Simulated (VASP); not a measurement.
# MnSe (I-4m2) in VASP: single point with PBEsol

Aim: the single point of MnSe with PBEsol.

Program: VASP 6.6.1. These are calculated values, not measurements. Logs are shortened: lines on timing, memory, paths and dates and some standing lists are left out, and cuts for length are marked.

## 1. The cell of the first run

Symmetry: I-4m2, No. 119, tetragonal system. Conventional cell: a = 3.667 Å, b = 3.667 Å, c = 7.332 Å, α = 90.00°, β = 90.00°, γ = 90.00°. Within 3.4 Å of Mn (site symmetry -4m2) lie 4 Se at 2.59 Å. Within 3.4 Å of Se (site symmetry -4m2) lie 4 Mn at 2.59 Å.

## 2. Single point, PBEsol, collinear spin, ferromagnetic start

Contents of INCAR:

```
PREC     = Accurate       # precision mode
ENCUT    = 520            # plane-wave cutoff, eV
EDIFF    = 1E-6           # SCF threshold, eV
ISMEAR   = 0              # smearing method
SIGMA    = 0.15           # smearing width, eV
LREAL    = F              # projectors in reciprocal space
LASPH    = T              # aspherical terms in the spheres
NELM     = 150            # most SCF steps
ALGO     = Fast           # electronic algorithm
ISIF     = 2              # what is computed and relaxed
LWAVE    = F              # write WAVECAR
LCHARG   = T              # write CHGCAR
ISPIN    = 2              # spin polarisation
MAGMOM   = 4.58 0         # initial moments
LORBIT   = 11             # projections on sites
LMAXMIX  = 4              # l up to which the mixer works
GGA      = PS             # functional
LELF     = T              # ELF
LVHAR    = T            
NBANDS   = 20             # bands
```

Contents of KPOINTS:

```
Automatic mesh
0
Gamma
  16 16 16
```

Contents of POSCAR:

```
MnSe
1.0
    0.0000000000      2.5926457827      3.6660011368
    2.5926457827      0.0000000000      3.6660011368
    2.5926457827      2.5926457827      0.0000000000
Mn Se
1 1
Direct
    0.0000000000      0.0000000000      0.0000000000
    0.7500000000      0.7500000000      0.7500000000
```

Potentials or basis: VASP PAW PBE potentials, release 64 (Mn_pv, Se).

The run is started by

```bash
$ cat potpaw_PBE.64/Mn_pv/POTCAR potpaw_PBE.64/Se/POTCAR > POTCAR
$ mpirun -np 1 vasp_std > vasp.out
```

OUTCAR:

```text
PREC = Accurate
   ENCUT = 520
   EDIFF = 1E-6
   ISMEAR = 0
   LREAL = F
   LASPH = T
   NELM = 150
   ISIF = 2
   ISPIN = 2
   LORBIT = 11
   GGA = PS

 ion  position               nearest neighbor table
   1  0.000  0.000  0.000-   2 2.59   2 2.59   2 2.59   2 2.59
   2  0.750  0.750  0.750-   1 2.59   1 2.59   1 2.59   1 2.59

  LATTYP: Found a body centered tetragonal cell.
 ALAT       =     3.6665548283
 C/A-ratio  =     1.9996979772

  Lattice vectors:

 A1 = (  -2.5926457827,   0.0000000000,   3.6660011368)
 A2 = (   2.5926457827,   0.0000000000,   3.6660011368)
 A3 = (   0.0000000000,   2.5926457827,  -3.6660011368)

Analysis of symmetry for initial positions (statically):
=====================================================================
 Subroutine PRICEL returns:
 Original cell was already a primitive cell.

 Routine SETGRP: Setting up the symmetry group for a
 body centered tetragonal supercell.

 Subroutine GETGRP returns: Found  8 space group operations
 (whereof  8 operations were pure point group operations)
 out of a pool of 16 trial point group operations.

The static configuration has the point symmetry D_2d.

Analysis of symmetry for dynamics (positions and initial velocities):
=====================================================================
 Subroutine PRICEL returns:
 Original cell was already a primitive cell.

 Routine SETGRP: Setting up the symmetry group for a
 body centered tetragonal supercell.

 Subroutine GETGRP returns: Found  8 space group operations
 (whereof  8 operations were pure point group operations)
 out of a pool of 16 trial point group operations.

The dynamic configuration has the point symmetry D_2d.

Analysis of structural, dynamic, and magnetic symmetry:
=====================================================================
 Subroutine PRICEL returns:
 Original cell was already a primitive cell.

 Routine SETGRP: Setting up the symmetry group for a
 body centered tetragonal supercell.

 Subroutine GETGRP returns: Found  8 space group operations
 (whereof  8 operations were pure point group operations)
 out of a pool of 16 trial point group operations.

The overall configuration has the point symmetry D_2d.

 Subroutine INISYM returns: Found  8 space group operations
 (whereof  8 operations are pure point group operations),
 and found     1 'primitive' translations
[... 114 lines left out ...]
     AMIX     =   0.40;   BMIX     =  1.00
     AMIX_MAG =   1.60;   BMIX_MAG =  1.00
  volume/ion in A,a.u.               =      24.64       166.29
  Fermi-wavevector in a.u.,A,eV,Ry     =   1.191488  2.251586 19.315428  1.419644
  Thomas-Fermi vector in A             =   2.327549
   LORBIT       =     11    0 simple, 1 ext, 2 COOP (PROOUT), +10 PAW based schemes
   GGA     = PS    functional components
   LHFCALC =     F    Hartree Fock is set to
   AEXX    =    0.0000 exact exchange contribution
   IVDW    =     0    specifies the selected vdW correction
   LEPSILON=     F    determine dielectric tensor
   LRPA    =     F    only Hartree local field effects (RPA)
 spin polarized calculation
 RMM-DIIS sequential band-by-band and
 Gauss-broadening in eV      SIGMA  =   0.15
  energy-cutoff  :      520.00
  volume of cell :       49.28
 maximum number of plane-waves:      1370
 NGX is ok and might be reduce to    36
   NGX = 17   NGY = 17   NGZ = 13

 number of electron      19.0000000 magnetization       4.8213430

 Free energy of the ion-electron system (eV)
  ---------------------------------------------------
  ext. energy  EPLUGINS =         0.00000000
  ---------------------------------------------------
  free energy    TOTEN  =       -13.56123199 eV

  energy without entropy =      -13.55064578  energy(sigma->0) =      -13.55593888

 E-fermi :   3.6955     XC(G=0):  -9.4008

 val. band max:        3.6954108011   @ k =  -0.4375   0.3750   0.0000
 cond. band min:       3.6982724894   @ k =  -0.3750   0.5000   0.1250
 fundamental gap:      0.0028616882
 Fermi energy:         3.6955192741

 spin component 1

 k-point     1 :       0.0000    0.0000    0.0000
  band No.  band energies     occupation
      1     -47.0470      1.00000
      2     -47.0470      1.00000
      3     -46.9040      1.00000
      4     -10.1122      1.00000
      5      -1.0279      1.00000
      6      -0.3845      1.00000
[... 541 lines left out ...]
     19      15.4534      0.00000
     20      15.7765      0.00000

 [... further k-points ...]

 spin component 2

 k-point     1 :       0.0000    0.0000    0.0000
  band No.  band energies     occupation
      1     -42.5643      1.00000
      2     -42.5643      1.00000
      3     -42.4886      1.00000
      4      -9.8886      1.00000
      5       0.3979      1.00000
      6       1.5648      1.00000
[... 541 lines left out ...]
     19      16.4087      0.00000
     20      16.4272      0.00000

 [... further k-points ...]

------------------------ aborting loop because EDIFF is reached ----------------------------------------

  FORCE on cell =-STRESS in cart. coord.  units (eV):
  Direction    XX          YY          ZZ          XY          YZ          ZX
  --------------------------------------------------------------------------------------
  -------------------------------------------------------------------------------------
  Total        0.0587068      0.0587068     -3.4328264      0.0000000      0.0000000      0.0000000
  in kB        1.9084900      1.9084900   -111.5972406      0.0000000      0.0000000      0.0000000
  external PRESSURE =     -35.9267536 kB  Pullay stress =       0.0000000 kB

 VOLUME and BASIS-vectors are now :
 -----------------------------------------------------------------------------
  energy-cutoff  :      520.00
  volume of cell :       49.28
      direct lattice vectors                 reciprocal lattice vectors
     0.000000000  2.592645783  3.666001137    -0.192853186  0.192853186  0.136388392
     2.592645783  0.000000000  3.666001137     0.192853186 -0.192853186  0.136388392
     2.592645783  2.592645783  0.000000000     0.192853186  0.192853186 -0.136388392

 POSITION                                       TOTAL-FORCE (eV/Angst)
 -----------------------------------------------------------------------------------
      0.00000      0.00000      0.00000        -0.000000     -0.000000      0.000000
      3.88897      3.88897      5.49900         0.000000      0.000000     -0.000000
 -----------------------------------------------------------------------------------
    total drift:                               -0.000003     -0.000003      0.000002

  FREE ENERGIE OF THE ION-ELECTRON SYSTEM (eV)
  ---------------------------------------------------
  free  energy   TOTEN  =       -13.5612319929 eV

  energy  without entropy=      -13.5506457761  energy(sigma->0) =      -13.55593888

 total charge

# of ion       s       p       d       tot
------------------------------------------
    1        0.252   6.172   4.907  11.331
    2        1.445   2.388   0.027   3.859
--------------------------------------------------
tot          1.696   8.560   4.934  15.190

 magnetization (x)

# of ion       s       p       d       tot
------------------------------------------
    1        0.053   0.053   4.155   4.262
    2        0.014   0.044   0.014   0.072
--------------------------------------------------
tot          0.067   0.097   4.170   4.334
```

stdout:

```text
POSCAR found type information on POSCAR MnSe
 POSCAR found :  2 types and       2 ions
 scaLAPACK will be used
 -----------------------------------------------------------------------------
|                                                                             |
|                                                                             |
|     You enforced a specific xc type in the INCAR file but a different       |
|     I HOPE YOU KNOW WHAT YOU ARE DOING!                                     |
|                                                                             |
 -----------------------------------------------------------------------------

 LDA part: xc-table for (Slater+PW92), standard interpolation
 POSCAR, INCAR and KPOINTS ok, starting setup
 FFT: planning ... GRIDC
 FFT: planning ... GRID_SOFT
 FFT: planning ... GRID
 WAVECAR not read
 entering main loop
```

Wall time 13 min (1 thread of Oxide Virtual Turin-like, shared host); peak memory 0.59 GiB.

What came out:

| Quantity | Value |
| --- | --- |
| Free energy | -13.5612 eV |
| Pressure | -3.6 GPa |
| Net moment | 4.82 μB per cell |
| Site moments | Mn +4.26; Se +0.07 μB |
| Valence electrons inside the program's atomic spheres | Mn 11.33; Se 3.86 |

Stress tensor (GPa, compression positive):
```
  0.19   0.00   0.00
  0.00   0.19   0.00
  0.00   0.00 -11.16
```

Levels at points of the mesh, in eV from the Fermi level:
Spin up:
| k point | band 9 | band 10 | band 11 | band 12 | band 13 | band 14 | band 15 | band 16 |
| --- | --- | --- | --- | --- | --- | --- | --- | --- |
| (0.00, 0.00, 0.00) | -3.12 | -1.27 | 0.15 | 0.47 | 0.47 | 5.96 | 6.12 | 6.12 |
| (0.50, 0.00, 0.00) | -3.25 | -2.78 | -1.41 | -0.06 | 1.28 | 6.12 | 6.84 | 7.71 |
| (0.50, 0.50, 0.00) | -3.25 | -3.09 | -1.39 | -1.39 | 3.62 | 5.46 | 6.67 | 10.42 |
| (0.50, 0.00, 0.50) | -3.06 | -2.73 | -2.18 | -1.75 | 1.91 | 3.16 | 7.08 | 8.41 |
Spin down:
```csv
k point,band 3,band 4,band 5,band 6,band 7,band 8,band 9,band 10,band 11,band 12
"(0.00, 0.00, 0.00)",-46.18,-13.58,-3.30,-2.13,-2.13,-0.23,1.07,1.44,1.73,2.73
"(0.50, 0.00, 0.00)",-46.18,-12.91,-4.89,-3.54,-1.63,0.39,0.77,1.20,1.28,1.99
"(0.50, 0.50, 0.00)",-46.19,-13.13,-5.48,-1.63,-1.63,-0.22,0.37,0.97,0.97,1.13
"(0.50, 0.00, 0.50)",-46.18,-12.50,-4.39,-3.40,-3.27,0.21,0.26,1.23,1.32,1.63
```

Caveat: the stress differs along the axes, from -11 to 0 GPa; the PAW data sets were made with another functional, which shifts forces and pressure a little; a cell with one magnetic atom can't hold antiferromagnetic order, which such compounds often take; semilocal functionals often make such compounds metallic where correlation or magnetic order opens a gap, which also shifts bond lengths.
